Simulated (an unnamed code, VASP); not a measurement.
# AlAs in two plane-wave programs

One calculation is typed for both programs; each brings its own data sets and cutoff. How far apart do they land? The cell is taken from a series of VASP runs on this material, whose earlier steps may have relaxed, scaled or displaced it; both programs get it as it stands.

Program: the unnamed code. Level of theory: plane waves, with VASP 6.6.1 beside it; band structure at HSE06. Results are calculated unless marked as measured.

### Step 1. Set-up

The structure is cubic, space group F-43m (No. 216). The conventional cell has a = 5.661 Å, b = 5.661 Å, c = 5.661 Å, α = 90.00°, β = 90.00°, γ = 90.00°. Al has 4 As at 2.45 Å nearest. Nearest to As lie 4 Al at 2.45 Å. Farther neighbours are not listed.

### Step 2. VASP: band structure, HSE06

Levels along a path test the potential and the projectors away from the mesh points.

Lines of VASP's logs that name or quote its potential files are left out.

The run reads the wave functions of an earlier VASP run, which isn't shown here.

File INCAR:

```
SYSTEM = AlAs
PREC = Accurate
ENCUT = 400
EDIFF = 1E-06
NELM = 100
ISMEAR = 0
SIGMA = 0.02
LREAL = .FALSE.
ALGO = Normal
LHFCALC = .TRUE.
AEXX = 0.25
GGA = PE
HFSCREEN = 0.2
LASPH = .TRUE.
NBANDS = 10
PRECFOCK = Fast
LORBIT = 11
LWAVE = .FALSE.
LCHARG = .FALSE.
KPAR = 4
ISIF = 2
```

File POSCAR:

```
AlAs
1.0
    0.0000000000      2.8304000000      2.8304000000
    2.8304000000      0.0000000000      2.8304000000
    2.8304000000      2.8304000000      0.0000000000
Al As
1 1
Direct
    0.0000000000      0.0000000000      0.0000000000
    0.2500000000      0.2500000000      0.2500000000
```

File KPOINTS:

```
Automatic mesh
0
Gamma
4 4 4
0 0 0
```

File KPOINTS_OPT:

```
Line mode
8
Line-mode
Reciprocal
  0.00000000   0.00000000   0.00000000 GAMMA
  0.50000000   0.00000000   0.50000000 X

  0.50000000   0.00000000   0.50000000 X
  0.50000000   0.25000000   0.75000000 W

  0.50000000   0.25000000   0.75000000 W
  0.37500000   0.37500000   0.75000000 K

  0.37500000   0.37500000   0.75000000 K
  0.00000000   0.00000000   0.00000000 GAMMA

  0.00000000   0.00000000   0.00000000 GAMMA
  0.50000000   0.50000000   0.50000000 L

  0.50000000   0.50000000   0.50000000 L
  0.62500000   0.25000000   0.62500000 U

  0.62500000   0.25000000   0.62500000 U
  0.50000000   0.25000000   0.75000000 W

  0.50000000   0.25000000   0.75000000 W
  0.50000000   0.50000000   0.50000000 L

  0.50000000   0.50000000   0.50000000 L
  0.37500000   0.37500000   0.75000000 K

  0.62500000   0.25000000   0.62500000 U
  0.50000000   0.00000000   0.50000000 X
```

PAW data sets: Al and As (PBE family, release 64).

Run with:

```sh
$ mpirun -np 4 vasp_std
```

Numbers of over 12 decimals in the logs are rounded to 6 here.

Output:

```text
[banner, memory and clock lines left out]
running    4 mpi-ranks, on    1 nodes
 distrk:  each k-point on    1 cores,    4 groups
 distr:  one band on    1 cores,    1 groups

 POSCAR found type information on POSCAR AlAs
 POSCAR found :  2 types and       2 ions
 LDA part: xc-table for (Slater+PW92), standard interpolation
 found WAVECAR, reading the header
 POSCAR, INCAR and KPOINTS ok, starting setup
 FFT: planning ... GRIDC
 FFT: planning ... GRID_SOFT
 FFT: planning ... GRID
 reading WAVECAR
 the WAVECAR file was read successfully
 initial charge from wavefunction
 entering main loop
       N       E                     dE             d eps       ncg     rms          rms(c)
DAV:   1    -0.108986933994E+02   -0.10899E+02   -0.72715E-01   212   0.505E+00    0.898E+00
DAV:   2    -0.109018265740E+02   -0.31332E-02   -0.65673E-03   176   0.516E-01    0.580E+00
DAV:   3    -0.109008877372E+02    0.93884E-03   -0.37051E-04   180   0.122E-01    0.347E+00
DAV:   4    -0.109005433246E+02    0.34441E-03   -0.12493E-04   170   0.598E-02    0.203E+00
DAV:   5    -0.109004276344E+02    0.11569E-03   -0.38735E-05   176   0.338E-02    0.117E+00
DAV:   6    -0.109003883227E+02    0.39312E-04   -0.11260E-05   178   0.193E-02    0.673E-01
DAV:   7    -0.109003751868E+02    0.13136E-04   -0.37598E-06   182   0.115E-02    0.383E-01
DAV:   8    -0.109003716451E+02    0.35417E-05   -0.11435E-06   114   0.672E-03    0.224E-01
DAV:   9    -0.109003705658E+02    0.10793E-05   -0.58207E-07    96   0.509E-03    0.127E-01
DAV:  10    -0.109003703058E+02    0.25997E-06   -0.24621E-07    88   0.340E-03
   1 F= -.10900370E+02 E0= -.10900370E+02  d E =-.595590E-16
 Start KPOINTS_OPT (optional k-point list driver)
k-point batch [1-8\80]
       N       E                     dE             ncg
DAV:   1     0.124305543709E+03   -0.79807E+03      160
DAV:   2    -0.527853157638E+02   -0.17709E+03      200
DAV:   3    -0.666189827904E+02   -0.13834E+02      226
DAV:   4    -0.667398084554E+02   -0.12083E+00      192
DAV:   5    -0.667412280644E+02   -0.14196E-02      206
DAV:   6    -0.667412470171E+02   -0.18953E-04      196
DAV:   7    -0.667412477453E+02   -0.72822E-06      204
[...]
k-point batch [73-80\80]
       N       E                     dE             ncg
DAV:   1     0.204159406764E+02   -0.21009E+04      160
DAV:   2    -0.123195095339E+03   -0.14361E+03      200
DAV:   3    -0.130779463251E+03   -0.75844E+01      236
DAV:   4    -0.130863209951E+03   -0.83747E-01      224
DAV:   5    -0.130863762270E+03   -0.55232E-03      228
DAV:   6    -0.130863773072E+03   -0.10802E-04      228
DAV:   7    -0.130863773489E+03   -0.41698E-06      200
```

OUTCAR, selected parts (step 2):

```text
ion  position               nearest neighbor table
   1  0.000  0.000  0.000-   2 2.45   2 2.45   2 2.45   2 2.45
   2  0.250  0.250  0.250-   1 2.45   1 2.45   1 2.45   1 2.45

  LATTYP: Found a face centered cubic cell.
 ALAT       =     5.6608000000

 Subroutine GETGRP returns: Found 24 space group operations
 (whereof 24 operations were pure point group operations)

The static configuration has the point symmetry T_d .

 Found      8 irreducible k-points:

   k-points           NKPTS =      8   k-points in BZ     NKDIM =     64   number of bands    NBANDS=     10

   dimension x,y,z NGX =    28 NGY =   28 NGZ =   28
   dimension x,y,z NGXF=    56 NGYF=   56 NGZF=   56

   ENCUT  =  400.0 eV  29.40 Ry    5.42 a.u.   6.53  6.53  6.53*2*pi/ulx,y,z

   NELECT =       8.0000    total number of electrons

 k-points in reciprocal lattice and weights: Automatic mesh
   0.00000000  0.00000000  0.00000000       0.016
   0.25000000  0.00000000  0.00000000       0.125
   0.50000000  0.00000000  0.00000000       0.062
   0.25000000  0.25000000  0.00000000       0.094
   0.50000000  0.25000000  0.00000000       0.375
  -0.25000000  0.25000000  0.00000000       0.188
   0.50000000  0.50000000  0.00000000       0.047
  -0.25000000  0.50000000  0.25000000       0.094

  exchange ACFDT corr.  =         0.00000000  see jH, gK, PRB 81, 115126

 average (electrostatic) potential at core
       1 -72.2997       2 -45.7634

 E-fermi :   3.5406

 k-point     1 :       0.0000    0.0000    0.0000
  band No.  band energies     occupation
      1      -9.6355      2.00000
      2       3.4313      2.00000
      3       3.4314      2.00000
      4       3.4314      2.00000
      5       6.4175      0.00000
      6       8.6017      0.00000
      7       8.6017      0.00000
      8       8.6017      0.00000
      9      13.3513      0.00000
    ...

 k-point     2 :       0.2500    0.0000    0.0000
  band No.  band energies     occupation
      1      -8.9871      2.00000
      2      -0.2093      2.00000
      3       2.9148      2.00000
      4       2.9148      2.00000
      5       6.9051      0.00000
      6       9.2665      0.00000
      7       9.2665      0.00000
      8      10.9225      0.00000
      9      12.7830      0.00000
    ...

 k-point     3 :       0.5000    0.0000    0.0000
  band No.  band energies     occupation
      1      -8.0299      2.00000
      2      -2.6866      2.00000
      3       2.5294      2.00000
      4       2.5294      2.00000
      5       6.3919      0.00000
      6       9.0003      0.00000
      7       9.0003      0.00000
      8      12.1658      0.00000
      9      15.8390      0.00000
    ...

  Total        0.2573666      0.2573666      0.2573666     -0.0000000      0.0000000     -0.0000000
  in kB        9.0926247      9.0926247      9.0926247     -0.0000000      0.0000000     -0.0000000
  external PRESSURE =       9.0926247 kB  Pullay stress =       0.0000000 kB

  energy-cutoff  :      400.00
  volume of cell :       45.35
      direct lattice vectors                 reciprocal lattice vectors
     0.000000000  2.830400000  2.830400000    -0.176653477  0.176653477  0.176653477
     2.830400000  0.000000000  2.830400000     0.176653477 -0.176653477  0.176653477
     2.830400000  2.830400000  0.000000000     0.176653477  0.176653477 -0.176653477

 POSITION                                       TOTAL-FORCE (eV/Angst)
 -----------------------------------------------------------------------------------
      0.00000      0.00000      0.00000         0.000000      0.000000      0.000000
      1.41520      1.41520      1.41520        -0.000000     -0.000000     -0.000000
 -----------------------------------------------------------------------------------
    total drift:                               -0.000001     -0.000001     -0.000001

  FREE ENERGIE OF THE ION-ELECTRON SYSTEM (eV)
  ---------------------------------------------------
  free  energy   TOTEN  =       -10.9003703058 eV

  energy  without entropy=      -10.9003703058  energy(sigma->0) =      -10.90037031

 total charge
# of ion       s       p       d       tot
------------------------------------------
    1        0.451   0.387   0.000   0.838
    2        1.198   1.746   0.025   2.969
--------------------------------------------------
tot          1.649   2.132   0.025   3.806

[... 3 further parts left out ...]
```

The k-mesh is coarse for exact exchange; levels may shift by about 0.1 eV on a finer one.

(Continued in part 2 of 2.)

[Lines on the potential files, build, host, timing and source positions are cut from VASP's logs without a mark.]

[Logs are printed without paths, hosts, clocks, repeated set-up lines and the standing remarks that a program may print on its own settings, such as how far it seeks lower states.]

[Hosts, paths, dates, database ids (printed as entryN), source tags and the programs' standing remarks are cut or masked in the printed files.]
